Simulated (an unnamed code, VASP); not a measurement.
**WC in two plane-wave programs**

Aim: how closely do two programs agree when they are given the same cell, functional and k mesh? The cell is taken from a series of runs on this material, whose earlier steps may have relaxed, scaled, displaced or heated it; both programs get it as it stands.

Method: plane waves, with VASP 6.6.1 beside it; PBE, in the unnamed code.

## 1. Set-up

Symmetry: Fm-3m, No. 225, cubic system. The conventional cell has a = 4.385 Å, b = 4.385 Å, c = 4.385 Å, α = 90.00°, β = 90.00°, γ = 90.00°. Nearest to W lie 6 C at 2.19 Å. C has 6 W at 2.19 Å nearest. Farther neighbours are not listed.

## 2. The unnamed code: relaxation of cell and atoms, PBE

The unnamed code runs on its default PAW (the set named soft_2) files.

The relaxed volume is the usual yardstick between codes: in a stiff, nearly cubic crystal its relative difference is about their pressure difference at one cell divided by the bulk modulus.

The input, input.yaml:

```yaml
crystal:
  lattice:
    - [0.0, 2.192684, 2.192684]
    - [2.192684, 0.0, 2.192684]
    - [2.192684, 2.192684, 0.0]
  atoms:
    - { symbol: W, position: [0.0, 0.0, 0.0] }
    - { symbol: C, position: [0.5, 0.5, 0.5] }
kpoints:
  mp_grid: { grid: [14, 14, 14] }
hamiltonian:
  xc: pbe
scf:
  occupations: { method: gaussian, width: 0.1 }
output:
  forces: true
  stress: true
  eigenvalues: true
relax:
  adjacent_minimum: "off"
  f_tol: 0.005
  max_steps: 60
  cell: { stress_tol: 0.03 }
```

The run is started by

```bash
$ dft run input.yaml --threads 4 --pin off --max-ram 8192MiB --backend cpu --events-out ev --progress --plain --runs-dir out
```

Numbers of over 12 decimals in the logs are rounded to 6 here.

Log:

```text
Engine: dft, x86_64-unknown-linux-gnu
Pseudopotentials: kind: paw
Pseudopotential: W, paw, valence charge 14, recommended cutoff 420 eV (normal), W.paw
Pseudopotential: C, paw, valence charge 4, recommended cutoff 420 eV (normal), C.paw
Functional definition: PBE
  parameter kappa = 0.804
  parameter beta = 0.066725
  exchange = pbe_x(kappa = kappa, mu = beta*pi^2/3)
  correlation = pbe_c(beta = beta)
Crystal: 2 atoms, lattice volume = 21.084 Å³
Basis set: ecut = 420 eV, 411 PW (Γ), exchange–correlation on 48×48×48 points (8 copies of the dense FFT grid, shifted against one another)
Bands: 13, of which v1, the nominal top of the filled ones, is band 9 counted from 1 (8 counted from 0)
Symmetry: 48 space group operations
Space group: Fm-3m (ITA 225), of the structure as read, at distance tolerance 2.8e-5 Å
k-points: 104 of 2744
Non-local potential: W, projectors of the file, l = 0: 3, l = 1: 2, l = 2: 2, l = 3: 1
Non-local potential: C, projectors of the file, l = 0: 2, l = 1: 2, l = 2: 1
PAW form: soft (Blöchl's): semilocal exchange-correlation on the pseudo side does not see the compensation charge
PAW one-centre angular grid: W, 590 points (default); XC on 64 Gauss nodes
PAW one-centre angular grid: C, 110 points (default); XC on 64 Gauss nodes
Initial density: superposition of atomic densities (neutral atoms: chi_scale 0, normalization atom), corrected by the library's trained network
Initial wavefunctions: pseudopotential atomic-orbital guess
Functional: x = pbe(κ = 0.804, μ = 0.219515), c = pbe(β = 0.066725)
SCF iter   1: F=—  HF=-10635.163266 eV  |F-HF|=—  |Δ(HF+E_count)|=         —  Δρ=5.80e-3  dr2=7.88e-3  ethr=1.77e-3  ⟨swp⟩=5.0  Hψ=15022  notcnv=0  defer=102
automatic band count: the SCF goes on with 17 bands, as 13 were too few: the levels above may hold too much charge
preconditioner: auto → none  [metal: Δε(μ)=0.046 eV  Ē_g=14.563 eV  σ=0.100 eV  W_gap=0.26  n_scr=8 (ndim 8)  ℏωp=25.6 eV  f_vac=0.000  D(μ)=1.28/eV (n_scr^D=14)  sad-step TF]
SCF iter   2: F=—  HF=-10635.162907 eV  |F-HF|=—  |Δ(HF+E_count)|=   3.59e-4  Δρ=4.23e-3  dr2=4.52e-3  ethr=4.38e-5  ⟨swp⟩=1.0  Hψ=2600  notcnv=0  defer=113
SCF iter   3: F=—  HF=-10635.162228 eV  |F-HF|=—  |Δ(HF+E_count)|=   6.79e-4  Δρ=6.80e-4  dr2=1.23e-4  ethr=2.51e-5  ⟨swp⟩=1.4  Hψ=1608  notcnv=0  defer=113
SCF iter   4: F=—  HF=-10635.162194 eV  |F-HF|=—  |Δ(HF+E_count)|=   3.37e-5  Δρ=1.48e-4  dr2=1.14e-6  ethr=6.84e-7  ⟨swp⟩=2.4  Hψ=2091  notcnv=0  defer=113
SCF iter   5: F=—  HF=-10635.162198 eV  |F-HF|=—  |Δ(HF+E_count)|=   3.65e-6  Δρ=2.26e-5  dr2=6.97e-8  ethr=6.34e-9  ⟨swp⟩=2.1  Hψ=2081  notcnv=0  defer=113
SCF iter   6: F=-10635.162198 eV  HF=-10635.162198 eV  |F-HF|=7.13e-10  |Δ(HF+E_count)|=   1.48e-8  Δρ=3.04e-6  dr2=1.56e-9  ethr=3.87e-10  ⟨swp⟩=6.2  Hψ=7537  notcnv=0
SCF 1 converged in 6 iterations: F = -10635.162198 eV  dr2 = 1.56e-9
  greatest PAW one-centre occupation: 1.000 electrons in one spin orbital (limit 2), on the W atom at site 0 (counted from 0), in its partial waves of l = 0
relax step   1: F+E_penalty+E_count = -10635.16219790 eV  Δ(F+E_penalty+E_count) = +0.000e0 eV  max|allowed force component| = 4.372e-30 eV/Å  Δτ_max = 0.0000 Å  P = -1.311 GPa  Ω = 21.084 Å³  (6 SCF iters, dr2 threshold 1.00e-7 eV, accepted)
[...]
relax step   2: F+E_penalty+E_count = -10635.16267122 eV  Δ(F+E_penalty+E_count) = -4.733e-4 eV  max|allowed force component| = 2.630e-30 eV/Å  Δτ_max = 0.0000 Å  P = +0.602 GPa  Ω = 20.974 Å³  energy of the carried Pulay correction = +2.270e-4 eV  (6 SCF iters, dr2 threshold 2.00e-7 eV, accepted)
[...]
relax step   3: F+E_penalty+E_count = -10635.16266418 eV  Δ(F+E_penalty+E_count) = +7.040e-6 eV  max|allowed force component| = 2.687e-30 eV/Å  Δτ_max = 0.0000 Å  P = -0.003 GPa  Ω = 21.009 Å³  energy of the carried Pulay correction = +1.557e-4 eV  (6 SCF iters, dr2 threshold 2.00e-7 eV, accepted)
[...]
relax step   4: F+E_penalty+E_count = -10635.16254211 eV  Δ(F+E_penalty+E_count) = +1.221e-4 eV  max|allowed force component| = 2.104e-30 eV/Å  Δτ_max = 0.0000 Å  P = -0.011 GPa  Ω = 21.009 Å³  stress off target by 1.07e-2 GPa  SCF on the basis re-selected at this cell (its energy is not comparable with the rows above)  (8 SCF iters)
basis re-selected at this cell: Δ(F+E_penalty+E_count) = +1.221e-4 eV, ΔP = -0.007 GPa vs the last step (what re-selecting the basis moved, of the pressure what is left beyond the Pulay correction that the steps carried, after the strain that the cell walked since its last selection, with what the two solves' SCF thresholds leave and, on support functions, any second-order correction that the steps lacked; it is no m [...]
SCF converged after 8 iterations
Free energy (F): -10635.162542 eV
Harris-Foulkes:  -10635.162542 eV  (|F-HF|=0.00e0)
Internal energy: -10635.155882 eV  (E = F + TS)
E sigma→0 (E₀):  -10635.159212 eV
Entropy (-TS):   -0.006660 eV (-3.330 meV/atom)
Fermi energy:    21.831884 eV
--- Per-component energies (eV) ---
  E_band       = -60.403046
  E_kinetic    = 541.738206
  E_local      = -657.654309  (includes V_loc(G=0)·N_el)
  E_nonlocal   = 26.325524
  E_hartree    = 230.142100
  E_xc         = -316.038638
  E_vxc        = -299.786766  (∫ρ·V_xc dr)
  E_paw        = -8661.343063  (= ΣΔE_a)
  E_vpaw       = -131.309837  (= ΣTr[D̂ρ^β])
  E_aug_tail   = -0.000064  (compensation charges beyond the density's cutoff)
  E_ewald      = -1798.325639
  E_smearing   = -0.006660  (= −TS)
  E_closure    = 0.000000  (closes the sum)
  Σ components = -10635.162542   (vs F -10635.162542, Δ=0.00e0)
--- Forces (eV/Å), atoms counted from 1 ---
  atom   1  W     -0.00000000     0.00000000    -0.00000000
  atom   2  C      0.00000000    -0.00000000     0.00000000
  max |Σ_I F_I| component: 3.25e-30 eV/Å
--- Stress (GPa, compression-positive) ---
       -0.010664      -0.000000      -0.000000
       -0.000000      -0.010664      -0.000000
       -0.000000      -0.000000      -0.010664
  P = ⅓ Tr σ = -0.0107 GPa (-0.107 kbar)
--- Band table (eV; the first three rows and the last of 104) ---
  k-point 0: bands = [... 5 lower, 19.0954, 19.0954, 19.0954, 20.7987, 20.7987, 20.7987, 20.8951, 20.8951, ... 4 higher]
  k-point 1: bands = [... 5 lower, 18.5792, 18.9457, 18.9457, 19.7860, 19.7860, 21.0203, 22.3385, 22.3385, ... 4 higher]
  k-point 2: bands = [... 5 lower, 17.5035, 18.0369, 18.0369, 19.8802, 19.8802, 21.3531, 23.9771, 23.9771, ... 4 higher]
  k-point 103: bands = [... 5 lower, 15.6814, 15.7639, 15.8446, 21.7665, 22.8757, 24.1447, 25.2644, 26.8241, ... 4 higher]
--- Relaxed structure (3 steps of the walk, 3 accepted, 1 SCFs on fresh bases) ---
  F+E_penalty+E_count = -10635.16254211 eV   max|allowed force component| = 2.104e-30 eV/Å   (the final SCF, on the basis selected at the relaxed cell)
  cell:  # Å, volume = 21.0088 Å³
    - [0, 2.190065, 2.190065]
    - [2.190065, 0, 2.190065]
    - [2.190065, 2.190065, 0]
  atoms:
    - { symbol: W, position: [0, 0, 0] }
    - { symbol: C, position: [0.5, 0.5, 0.5] }
```

The job ended after 3.6 s (4 threads of Intel Xeon at 2.70GHz, shared host; peak memory 0.36 GiB).

## 3. VASP: relaxation of cell and atoms, PBE

The same cell, functional, mesh and smearing now go to VASP, with its own data sets.

Lines of VASP's logs that name or quote its potential files are left out.

The input, INCAR:

```
SYSTEM = WC
PREC = Accurate
ENCUT = 600
EDIFF = 1E-07
NELM = 120
ISMEAR = 0
SIGMA = 0.1
LREAL = .FALSE.
ALGO = Normal
GGA = PE
NBANDS = 11
LASPH = .TRUE.
LORBIT = 11
LWAVE = .FALSE.
LCHARG = .FALSE.
ISIF = 3
IBRION = 2
NSW = 80
EDIFFG = -0.005
GGA_COMPAT = .FALSE.
NELMIN = 4
```

The input, POSCAR:

```
WC
1.0
    0.0000000000      2.1926840000      2.1926840000
    2.1926840000      0.0000000000      2.1926840000
    2.1926840000      2.1926840000      0.0000000000
W C
1 1
Direct
    0.0000000000      0.0000000000      0.0000000000
    0.5000000000      0.5000000000      0.5000000000
```

The input, KPOINTS:

```
Automatic mesh
0
Gamma
14 14 14
0 0 0
```

Potentials, in the order of the species: W and C (PBE family, release 64).

The run is started by

```bash
$ mpirun -np 1 vasp_std
```

Log:

```text
[banner, memory and clock lines left out]
running    1 mpi-ranks, on    1 nodes
 distrk:  each k-point on    1 cores,    1 groups
 distr:  one band on    1 cores,    1 groups

 POSCAR found type information on POSCAR W C
 POSCAR found :  2 types and       2 ions
 LDA part: xc-table for (Slater+PW92), standard interpolation
 POSCAR, INCAR and KPOINTS ok, starting setup
 FFT: planning ... GRIDC
 FFT: planning ... GRID_SOFT
 FFT: planning ... GRID
 WAVECAR not read
 entering main loop
       N       E                     dE             d eps       ncg     rms          rms(c)
DAV:   1     0.293070385336E+02    0.29307E+02   -0.53820E+03  2288   0.924E+02
DAV:   2    -0.227949185299E+02   -0.52102E+02   -0.49389E+02  2610   0.211E+02
DAV:   3    -0.251675954001E+02   -0.23727E+01   -0.23313E+01  2842   0.377E+01
DAV:   4    -0.251892883123E+02   -0.21693E-01   -0.21652E-01  2466   0.395E+00
DAV:   5    -0.251894267728E+02   -0.13846E-03   -0.13843E-03  2808   0.280E-01    0.325E+01
DAV:   6    -0.217216245969E+02    0.34678E+01   -0.17319E+01  2634   0.253E+01    0.995E+00
DAV:   7    -0.216510904122E+02    0.70534E-01   -0.84005E-01  2369   0.705E+00    0.818E+00
DAV:   8    -0.216150897124E+02    0.36001E-01   -0.13040E-01  2535   0.276E+00    0.283E+00
DAV:   9    -0.216079298709E+02    0.71598E-02   -0.15008E-02  2468   0.853E-01    0.311E-01
DAV:  10    -0.216078101749E+02    0.11970E-03   -0.48926E-04  2669   0.184E-01    0.130E-01
DAV:  11    -0.216078077759E+02    0.23989E-05   -0.28207E-05  2577   0.379E-02    0.445E-03
DAV:  12    -0.216078053211E+02    0.24548E-05   -0.13296E-06  2641   0.762E-03    0.476E-03
DAV:  13    -0.216078049078E+02    0.41327E-06   -0.19457E-07  1555   0.448E-03    0.914E-04
DAV:  14    -0.216078049132E+02   -0.53323E-08   -0.11542E-08  1369   0.111E-03
   1 F= -.21607805E+02 E0= -.21604305E+02  d E =-.216078E+02
 curvature:   0.00 expect dE= 0.000E+00 dE for cont linesearch  0.000E+00
 trial: gam= 0.00000 g(F)=  0.560E-60 g(S)=  0.434E-02 ort = 0.000E+00 (trialstep = 0.100E+01)
 search vector abs. value=  0.434E-02
 bond charge predicted
       N       E                     dE             d eps       ncg     rms          rms(c)
DAV:   1    -0.216071755888E+02    0.62932E-03   -0.15423E-01  2333   0.315E+00    0.129E+00
DAV:   2    -0.216051195400E+02    0.20560E-02   -0.15809E-03  2564   0.337E-01    0.704E-01
DAV:   3    -0.216043520781E+02    0.76746E-03   -0.17226E-03  2546   0.302E-01    0.383E-02
DAV:   4    -0.216043526385E+02   -0.56040E-06   -0.21431E-05  2471   0.337E-02    0.121E-02
DAV:   5    -0.216043539369E+02   -0.12984E-05   -0.17641E-06  2758   0.946E-03    0.799E-03
DAV:   6    -0.216043553900E+02   -0.14531E-05   -0.11438E-06  2506   0.754E-03    0.187E-03
DAV:   7    -0.216043552261E+02    0.16389E-06   -0.24720E-08  1408   0.123E-03    0.802E-04
DAV:   8    -0.216043552179E+02    0.81450E-08   -0.31112E-09  1258   0.567E-04
   2 F= -.21604355E+02 E0= -.21600926E+02  d E =0.344970E-02
 trial-energy change:    0.003450  1 .order    0.003541   -0.004341    0.011422
 step:   0.2824(harm=  0.2754)  dis= 0.00000  next Energy=   -21.608420 (dE=-0.615E-03)
 bond charge predicted
       N       E                     dE             d eps       ncg     rms          rms(c)
DAV:   1    -0.216099322735E+02   -0.55770E-02   -0.78639E-02  2330   0.223E+00    0.924E-01
DAV:   2    -0.216088518402E+02    0.10804E-02   -0.80719E-04  2558   0.238E-01    0.509E-01
DAV:   3    -0.216084288427E+02    0.42300E-03   -0.90537E-04  2546   0.218E-01    0.282E-02
DAV:   4    -0.216084286235E+02    0.21918E-06   -0.12407E-05  2459   0.252E-02    0.875E-03
DAV:   5    -0.216084282454E+02    0.37809E-06   -0.10811E-06  2674   0.766E-03    0.687E-03
DAV:   6    -0.216084274664E+02    0.77900E-06   -0.61042E-07  2531   0.545E-03    0.143E-03
DAV:   7    -0.216084275809E+02   -0.11444E-06   -0.15858E-08  1285   0.956E-04    0.511E-04
DAV:   8    -0.216084275802E+02    0.69622E-09   -0.19935E-09  1207   0.419E-04
   3 F= -.21608428E+02 E0= -.21604948E+02  d E =-.622667E-03
 curvature:  -0.14 expect dE=-0.338E-07 dE for cont linesearch -0.338E-07
 trial: gam= 0.00000 g(F)=  0.418E-60 g(S)=  0.245E-06 ort =-0.326E-04 (trialstep = 0.856E+00)
 search vector abs. value=  0.246E-06
 reached required accuracy - stopping structural energy minimisation
```

Parts of OUTCAR (step 3):

```text
ion  position               nearest neighbor table
   1  0.000  0.000  0.000-   2 2.19   2 2.19   2 2.19   2 2.19   2 2.19   2 2.19
   2  0.500  0.500  0.500-   1 2.19   1 2.19   1 2.19   1 2.19   1 2.19   1 2.19

  LATTYP: Found a face centered cubic cell.
 ALAT       =     4.3853680000

 Subroutine GETGRP returns: Found 48 space group operations
 (whereof 48 operations were pure point group operations)

The static configuration has the point symmetry O_h .

 Found    104 irreducible k-points:

   k-points           NKPTS =    104   k-points in BZ     NKDIM =    104   number of bands    NBANDS=     11

   dimension x,y,z NGX =    28 NGY =   28 NGZ =   28
   dimension x,y,z NGXF=    56 NGYF=   56 NGZF=   56

   ENCUT  =  600.0 eV  44.10 Ry    6.64 a.u.   6.19  6.19  6.19*2*pi/ulx,y,z

   NELECT =      10.0000    total number of electrons

 k-points in reciprocal lattice and weights: Automatic mesh
   0.00000000  0.00000000  0.00000000       0.000
   0.07142857  0.00000000  0.00000000       0.003
   0.14285714  0.00000000  0.00000000       0.003
   0.21428571  0.00000000  0.00000000       0.003
   0.28571429  0.00000000  0.00000000       0.003
   0.35714286  0.00000000  0.00000000       0.003
   0.42857143  0.00000000  0.00000000       0.003
   0.50000000  0.00000000  0.00000000       0.001
   0.07142857  0.07142857  0.00000000       0.002
[...]
-0.28571429  0.42857143  0.21428571       0.009
  -0.28571429  0.50000000  0.21428571       0.004

 average (electrostatic) potential at core
       1 -37.3810       2 -46.0846

 E-fermi :   9.6988

 k-point     1 :       0.0000    0.0000    0.0000
  band No.  band energies     occupation
    ...
      5       8.7352      2.00000
      6       8.7352      2.00000
      7       8.7424      2.00000
      8       8.7424      2.00000
      9       8.7424      2.00000
     10      16.2871      0.00000
     11      19.8009      0.00000

 k-point     2 :       0.0714    0.0000    0.0000
  band No.  band energies     occupation
    ...
      3       6.8110      2.00000
      4       6.8110      2.00000
      5       7.6610      2.00000
      6       7.6610      2.00000
      7       8.9502      2.00000
      8      10.2360      0.00000
      9      10.2360      0.00000
     10      16.5635      0.00000
     11      20.1375      0.00000

 k-point     3 :       0.1429    0.0000    0.0000
  band No.  band energies     occupation
    ...
      3       5.9143      2.00000
      4       5.9143      2.00000
      5       7.7378      2.00000
      6       7.7378      2.00000
      7       9.2713      2.00000
      8      11.8789      0.00000
      9      11.8789      0.00000
     10      17.2501      0.00000
     11      21.0209      0.00000

  Total        0.0018418      0.0018418      0.0018418      0.0000000      0.0000000     -0.0000000
  in kB        0.1406608      0.1406608      0.1406608      0.0000000      0.0000000     -0.0000000
  external PRESSURE =       0.1406608 kB  Pullay stress =       0.0000000 kB

  energy-cutoff  :      600.00
  volume of cell :       20.98
      direct lattice vectors                 reciprocal lattice vectors
     0.000000000  2.189025814  2.189025814    -0.228412108  0.228412108  0.228412108
     2.189025814  0.000000000  2.189025814     0.228412108 -0.228412108  0.228412108
     2.189025814  2.189025814  0.000000000     0.228412108  0.228412108 -0.228412108

 POSITION                                       TOTAL-FORCE (eV/Angst)
 -----------------------------------------------------------------------------------
      0.00000      0.00000      0.00000        -0.000000     -0.000000      0.000000
      2.18903      2.18903      2.18903         0.000000      0.000000     -0.000000
 -----------------------------------------------------------------------------------
    total drift:                                0.000000      0.000000      0.000000

  FREE ENERGIE OF THE ION-ELECTRON SYSTEM (eV)
  ---------------------------------------------------
  free  energy   TOTEN  =       -21.6084275802 eV

  energy  without entropy=      -21.6014684047  energy(sigma->0) =      -21.60494799

 reached required accuracy - stopping structural energy minimisation

 total charge
# of ion       s       p       d       tot
------------------------------------------
    1        0.563   0.778   4.297   5.638
    2        0.858   1.580   0.000   2.438
--------------------------------------------------
tot          1.421   2.359   4.297   8.076

[... 3 further parts left out ...]
```

CONTCAR:

```
WC
   1.00000000000000
     0.0000000000000000    2.1890258140383159    2.1890258140383159
     2.1890258140383159    0.0000000000000000    2.1890258140383159
     2.1890258140383159    2.1890258140383159    0.0000000000000000
  W               C
     1     1
Direct
     0.0000000000000000    0.0000000000000000    0.0000000000000000
     0.5000000000000000    0.5000000000000000    0.5000000000000000
```

The data set W keeps the semicore shell frozen, which is cheaper and a little less accurate.

## 4. Differences

Known differences besides the potentials themselves: the data sets hold 18 valence electrons in the unnamed code (on its default PAW (the set named soft_2) files) and 10 in VASP; the cutoff is 420 eV in the unnamed code and 600 eV in VASP; the unnamed code adds a Pulay correction to the stress that steers its cell, VASP none. Total energies have different zeros and are not compared.

Both answers:

```
                                         quantity  unnamed  VASP  difference
                                      volume (Å³)   21.01  20.98     +0.14 %
edge a after relaxation, in the typed setting (Å)   3.097  3.096     +0.05 %
```

## 5. Outcome

```
difference in volume (relaxation of cell and atoms, PBE) : 0.14 %
```

In words: The difference in volume is 0.14 % (relaxation of cell and atoms, PBE), within the 1.2 % picked in this series as the mark of a large difference, as far as the stopping tolerances let one tell. The data sets hold unlike numbers of valence electrons (18 in the unnamed code and 10 in VASP), so part of the differences may come from the potentials. 1 further pair of this series is not shown here. How closely two codes agree says nothing of how well the functional describes the real material.

[Lines on the potential files, build, host, timing and source positions are cut from VASP's logs without a mark.]

[Logs are printed without paths, hosts, clocks, repeated set-up lines and the standing remarks that a program may print on its own settings, such as how far it seeks lower states.]

[Hosts, paths, dates, database ids (printed as entryN), source tags and the programs' standing remarks are cut or masked in the printed files.]

[VASP runs that did not converge can be left out without a line of their own.]
